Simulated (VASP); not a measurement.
# NiS: input slips in a relaxation and what they do, part 2 of 2

Aim: see how common mistakes in a VASP relaxation show up, on NiS. The starting structure is a measured crystal structure from the Crystallography Open Database. The first relaxation on each setting starts from this cell expanded by 3 % in volume.

VASP 6.6.1.

Results so far: reference 12.73 Å³ an atom; a k mesh far too coarse 12.73 Å³ an atom; a smearing far too wide 13.87 Å³ an atom.

## Step 5: Relaxation with the cell held fixed (ISIF = 2)

Level of this step: PBEsol, spin-polarised from an antiferromagnetic start; plane waves and PAW (Ni, S) (VASP).

A slip made on purpose: the cell held fixed (ISIF = 2). Against step 2 the input has ISIF = 2 (also changed: NELM).

The input, INCAR:

```
SYSTEM = NiS
PREC = Accurate
ENCUT = 450
EDIFF = 1E-06
NELM = 60
ISMEAR = 1
SIGMA = 0.15
LREAL = .FALSE.
ALGO = Normal
GGA = PS
NBANDS = 24
ISPIN = 2
MAGMOM = 1 -1 0 0
LMAXMIX = 4
LORBIT = 11
LWAVE = .FALSE.
LCHARG = .FALSE.
KPAR = 4
IBRION = 2
NSW = 50
ISIF = 2
EDIFFG = -0.004
```

The input, POSCAR:

```
NiS
1.0
    3.4735566703      0.0000000000      0.0000000000
   -1.7367783352      3.0081883180      0.0000000000
    0.0000000000      0.0000000000      5.4043876045
Ni S
2 2
Direct
    0.0000000000      0.0000000000      0.5000000000
    0.0000000000      0.0000000000      0.0000000000
    0.6666666667      0.3333333333      0.7500000000
    0.3333333333      0.6666666667      0.2500000000
```

The input, KPOINTS:

```
Automatic mesh
0
Gamma
12 12 8
0 0 0
```

The projector-augmented-wave data sets are Ni and S (PBE family, release 64).

On the command line:

```sh
$ mpirun -np 4 vasp_std
```

Output:

```text
[... set-up lines as in an earlier step ...]
 entering main loop
       N       E                     dE             d eps       ncg     rms          rms(c)
DAV:   1     0.193949450767E+03    0.19395E+03   -0.12870E+04  9192   0.136E+03
DAV:   2    -0.818649935842E+01   -0.20214E+03   -0.18866E+03  9608   0.295E+02
DAV:   3    -0.241083118793E+02   -0.15922E+02   -0.15281E+02 11520   0.932E+01
DAV:   4    -0.245888479830E+02   -0.48054E+00   -0.47957E+00 10640   0.165E+01
[...]
DAV:  17    -0.222841136375E+02   -0.90132E-05   -0.41900E-04 12744   0.649E-01    0.176E-02
DAV:  18    -0.222841340165E+02   -0.20379E-04   -0.12535E-04 13808   0.289E-01    0.452E-03
DAV:  19    -0.222841346364E+02   -0.61991E-06   -0.32571E-06  9064   0.293E-02
   1 F= -.22284135E+02 E0= -.22283952E+02  d E =-.222841E+02  mag=    -0.0000
[...]
reached required accuracy - stopping structural energy minimisation
```

Wall time 50 s (4 MPI ranks of AMD EPYC 7R43, shared host); peak memory 0.99 GiB; 3.3 min of CPU time.

OUTCAR, selected parts (step 5):

```text
  Total       -4.0267978     -4.0267978     -5.4686195      0.0000000     -0.0000000      0.0000000
  in kB     -114.2469204   -114.2469204   -155.1537908      0.0000000     -0.0000000      0.0000000
  external PRESSURE =    -127.8825438 kB  Pullay stress =       0.0000000 kB

 POSITION                                       TOTAL-FORCE (eV/Angst)
 -----------------------------------------------------------------------------------
      0.00000      0.00000      2.70219        -0.000000      0.000000     -0.000000
      0.00000      0.00000      0.00000        -0.000000      0.000000     -0.000000
      1.73678      1.00273      4.05329         0.000000     -0.000000     -0.000000
     -0.00000      2.00546      1.35110        -0.000000     -0.000000      0.000000
 -----------------------------------------------------------------------------------
    total drift:                               -0.000000      0.000000      0.000000

  FREE ENERGIE OF THE ION-ELECTRON SYSTEM (eV)
  ---------------------------------------------------
  free  energy   TOTEN  =       -22.2841346364 eV

  energy  without entropy=      -22.2835874946  energy(sigma->0) =      -22.28395226

 magnetization (x)
# of ion       s       p       d       tot
------------------------------------------
    1       -0.000  -0.000   0.002   0.002
    2        0.000   0.000  -0.002  -0.002
    3        0.000   0.000   0.000   0.000
    4        0.000   0.000   0.000   0.000
--------------------------------------------------
tot          0.000   0.000   0.000   0.000

[... 2 parts as in an earlier step ...]

[... 2 further parts left out ...]
[key lines of the parts left out:]
E-fermi :   7.8205
```

With the cell held fixed (ISIF = 2) the cell ends at 14.118 Å³ an atom, +10.86 % from the reference.

## Step 6: Relaxation with too few electronic steps

A slip made on purpose: too few electronic steps. Against step 2 the input has NELM = 4 (also changed: NSW).

Changes to INCAR since step 5:

```diff
@@ -4,3 +4,3 @@
 EDIFF = 1E-06
-NELM = 60
+NELM = 4
 ISMEAR = 1
@@ -19,4 +19,4 @@
 IBRION = 2
-NSW = 50
-ISIF = 2
+NSW = 30
+ISIF = 3
 EDIFFG = -0.004
```

POSCAR is that of step 5.

KPOINTS is that of step 5.

On the command line:

```sh
$ mpirun -np 4 vasp_std
```

Output:

```text
[... set-up lines as in an earlier step ...]
 entering main loop
       N       E                     dE             d eps       ncg     rms          rms(c)
[... 4 cycles as in an earlier step ...]
 -----------------------------------------------------------------------------
|                                                                             |
|           W    W    AA    RRRRR   N    N  II  N    N   GGGG   !!!           |
|           W    W   A  A   R    R  NN   N  II  NN   N  G    G  !!!           |
|           W    W  A    A  R    R  N N  N  II  N N  N  G       !!!           |
|           W WW W  AAAAAA  RRRRR   N  N N  II  N  N N  G  GGG   !            |
|           WW  WW  A    A  R   R   N   NN  II  N   NN  G    G                |
|           W    W  A    A  R    R  N    N  II  N    N   GGGG   !!!           |
|                                                                             |
|     The electronic self-consistency was not achieved in the given           |
|     number of steps (NELM). The forces and other quantities evaluated       |
[...]
|     E        R   R    R   R    O     O  R   R                               |
|     E        R    R   R    R   O     O  R    R      ###     ###     ###     |
|     EEEEEEE  R     R  R     R  OOOOOOO  R     R     ###     ###     ###     |
|                                                                             |
|     Orbital orthonormalization failed in the inversion of matrix            |
|     LAPACK: Routine ZPOTRF failed! kpoint: 1 spin: 1                        |
|                                                                             |
|     Possible solutions for this issue are:                                  |
|     - Please check whether the atoms are too close to each other.           |
|     - Decreasing POTIM might help during relaxations or MDs.                |
|     - Deleting CHGCAR or WAVECAR if incompatible with the structure.        |
|     - Try calculating without symmetrizing (ISYM = 0 or ISYM = -1).         |
|     - As last resort: using a different PAW for some of the atoms.          |
|                                                                             |
|       ---->  I REFUSE TO CONTINUE WITH THIS SICK JOB ... BYE!!! <----       |
|                                                                             |
 -----------------------------------------------------------------------------

1
1
1
1
```

Run time: 15 s. Hardware: 4 MPI ranks.

VASP stopped with this message: “Orbital orthonormalization failed in the inversion of matrix LAPACK: Routine ZPOTRF failed! kpoint: 1 spin: 1”.

## Step 7: Relaxation with spin polarisation switched off

A slip made on purpose: spin polarisation switched off. Against step 2 the input has no ISPIN and no MAGMOM (also changed: NBANDS and LMAXMIX). This run starts from the cell of an earlier relaxation, which isn't shown; the restart sets up the plane waves anew.

The input, INCAR:

```
SYSTEM = NiS
PREC = Accurate
ENCUT = 450
EDIFF = 1E-06
NELM = 100
ISMEAR = 1
SIGMA = 0.15
LREAL = .FALSE.
ALGO = Normal
GGA = PS
NBANDS = 22
LORBIT = 11
LWAVE = .FALSE.
LCHARG = .FALSE.
KPAR = 4
IBRION = 2
NSW = 50
ISIF = 3
EDIFFG = -0.004
```

The input, POSCAR:

```
NiS
1.0
    3.4056187608      0.0000000000      0.0000000000
   -1.7028093805      2.9493523625      0.0000000000
    0.0000000000      0.0000000000      5.0765037765
Ni S
2 2
Direct
    0.0000000000      0.0000000000      0.5000000000
    0.0000000000      0.0000000000      0.0000000000
    0.6666666667      0.3333333333      0.7500000000
    0.3333333333      0.6666666667      0.2500000000
```

KPOINTS is that of step 6.

On the command line:

```sh
$ mpirun -np 4 vasp_std
```

Output:

```text
[... set-up lines as in an earlier step ...]
 entering main loop
       N       E                     dE             d eps       ncg     rms          rms(c)
DAV:   1     0.203018766954E+03    0.20302E+03   -0.13276E+04  4180   0.153E+03
DAV:   2    -0.688038835620E+01   -0.20990E+03   -0.19868E+03  4276   0.324E+02
DAV:   3    -0.242040618282E+02   -0.17324E+02   -0.16504E+02  5102   0.105E+02
DAV:   4    -0.248153875943E+02   -0.61133E+00   -0.60872E+00  4954   0.201E+01
[...]
DAV:  13    -0.225429599965E+02    0.20975E-04   -0.21567E-05  6316   0.643E-02    0.359E-02
DAV:  14    -0.225429575187E+02    0.24778E-05   -0.10087E-05  6254   0.217E-02    0.790E-03
DAV:  15    -0.225429575570E+02   -0.38316E-07   -0.34150E-07  2714   0.102E-02
   1 F= -.22542958E+02 E0= -.22542662E+02  d E =-.225430E+02
[...]
N       E                     dE             d eps       ncg     rms          rms(c)
DAV:   1    -0.225430387913E+02   -0.81273E-04   -0.10677E-03  4562   0.473E-01    0.776E-02
DAV:   2    -0.225430605112E+02   -0.21720E-04   -0.75219E-04  4720   0.580E-01    0.770E-02
DAV:   3    -0.225429661417E+02    0.94370E-04   -0.24236E-04  4758   0.362E-01    0.186E-02
DAV:   4    -0.225429625330E+02    0.36087E-05   -0.24336E-05  4796   0.365E-02    0.793E-03
DAV:   5    -0.225429622209E+02    0.31210E-06   -0.99214E-07  2620   0.208E-02
   2 F= -.22542962E+02 E0= -.22542666E+02  d E =-.466384E-05
 trial-energy change:   -0.000005  1 .order   -0.000001   -0.000007    0.000006
 step:   0.8124(harm=  0.5384)  dis= 0.00000  next Energy=   -22.542963 (dE=-0.523E-05)
[...]
N       E                     dE             d eps       ncg     rms          rms(c)
DAV:   1    -0.225429648931E+02   -0.23601E-05   -0.32264E-05  4594   0.832E-02    0.140E-02
DAV:   2    -0.225429659319E+02   -0.10389E-05   -0.27972E-05  4744   0.113E-01    0.155E-02
DAV:   3    -0.225429623992E+02    0.35327E-05   -0.90482E-06  4282   0.696E-02    0.318E-03
DAV:   4    -0.225429622546E+02    0.14467E-06   -0.61325E-07  2254   0.577E-03
   3 F= -.22542962E+02 E0= -.22542666E+02  d E =-.469754E-05
[...]
reached required accuracy - stopping structural energy minimisation
```

Run time: 27 s. Hardware: 4 MPI ranks; peak memory 0.69 GiB.

OUTCAR, selected parts (step 7):

```text
  Total        0.0086213      0.0086213      0.0003847     -0.0000000     -0.0000000      0.0000000
  in kB        0.2709904      0.2709904      0.0120911     -0.0000000     -0.0000000      0.0000000
  external PRESSURE =       0.1846906 kB  Pullay stress =       0.0000000 kB

 POSITION                                       TOTAL-FORCE (eV/Angst)
 -----------------------------------------------------------------------------------
     -1.70269      2.94915      2.53769        -0.000000      0.000000      0.000000
     -1.70269      2.94915      0.00000        -0.000000     -0.000000      0.000000
      1.70269      0.98305      3.80653        -0.000000      0.000000      0.000000
     -0.00000      1.96610      1.26884         0.000000     -0.000000     -0.000000
 -----------------------------------------------------------------------------------
    total drift:                               -0.000000      0.000000     -0.000000

  FREE ENERGIE OF THE ION-ELECTRON SYSTEM (eV)
  ---------------------------------------------------
  free  energy   TOTEN  =       -22.5429622546 eV

  energy  without entropy=      -22.5420736396  energy(sigma->0) =      -22.54266605

[... 1 part as in an earlier step ...]

[... 3 further parts left out ...]
[key lines of the parts left out:]
E-fermi :   9.3615
```

With spin polarisation switched off the cell ends at 12.743 Å³ an atom, +0.07 % from the reference.

## Step 8: Comparison

```csv
run,ended,volume (Å³/atom),change (%),pressure left (GPa),core minutes
reference,converged,12.735,-,0.0,33.1
a k mesh far too coarse,converged,12.73,-0.04,0.03,0.747
a smearing far too wide,converged,13.868,8.9,-0.02,10.8
the cell held fixed (ISIF = 2),converged,14.118,10.86,-12.79,3.33
too few electronic steps,stopped by VASP,-,-,-,0.987
spin polarisation switched off,converged,12.743,0.07,0.02,9.6
```

Core minutes are wall time times ranks, summed over the relaxations behind a row (those for a bulk modulus apart), on shared hosts.

## Step 9: Results

| Item | Value |
| --- | --- |
| volume of the reference | 12.73 Å³/atom |
| volume against the reference, a k mesh far too coarse | -0.04 % |
| volume against the reference, a smearing far too wide | +8.90 % |
| volume against the reference, the cell held fixed (ISIF = 2) | +10.86 % |
| volume against the reference, spin polarisation switched off | +0.07 % |
| run with too few electronic steps | stopped by VASP |

What this shows: VASP stopped by itself in the run with too few electronic steps. Finished, but with signs in the output that stand out against the reference: a smearing far too wide, with the volume changed by +8.9 % (signs: -1.8 GPa at the first ionic step (of the first relaxations, not shown; reference: -12.8 GPa) and a large entropy term in the energy); the cell held fixed (ISIF = 2), with the volume kept at the input's, +10.9 % from the reference (signs: a stress of up to 15.5 GPa). Finished, and of the signs looked for here (warnings, stress, forces, entropy, moments, translations away from zero, imaginary modes) none stands out against the reference by the marks set here, though the cell is off: a k mesh far too coarse, with the volume changed by less than 0.1 %, a by +2.2 % and c by -4.3 %. Little came of spin polarisation switched off in this material. The reference holds hardly any moment itself, so leaving spin out changes little against it; other magnetic starts weren't tried. The reference was restarted once and some of the runs with a slip weren't, so their cells may not have settled fully. Further runs on this material are not shown.

[Lines on the potential files, build, host, timing and source positions are cut from VASP's logs without a mark.]

[Logs are printed without paths, hosts, clocks, repeated set-up lines and the standing remarks that a program may print on its own settings, such as how far it seeks lower states.]

[Hosts, paths, dates, database ids (printed as entryN), source tags and the programs' standing remarks are cut or masked in the printed files.]
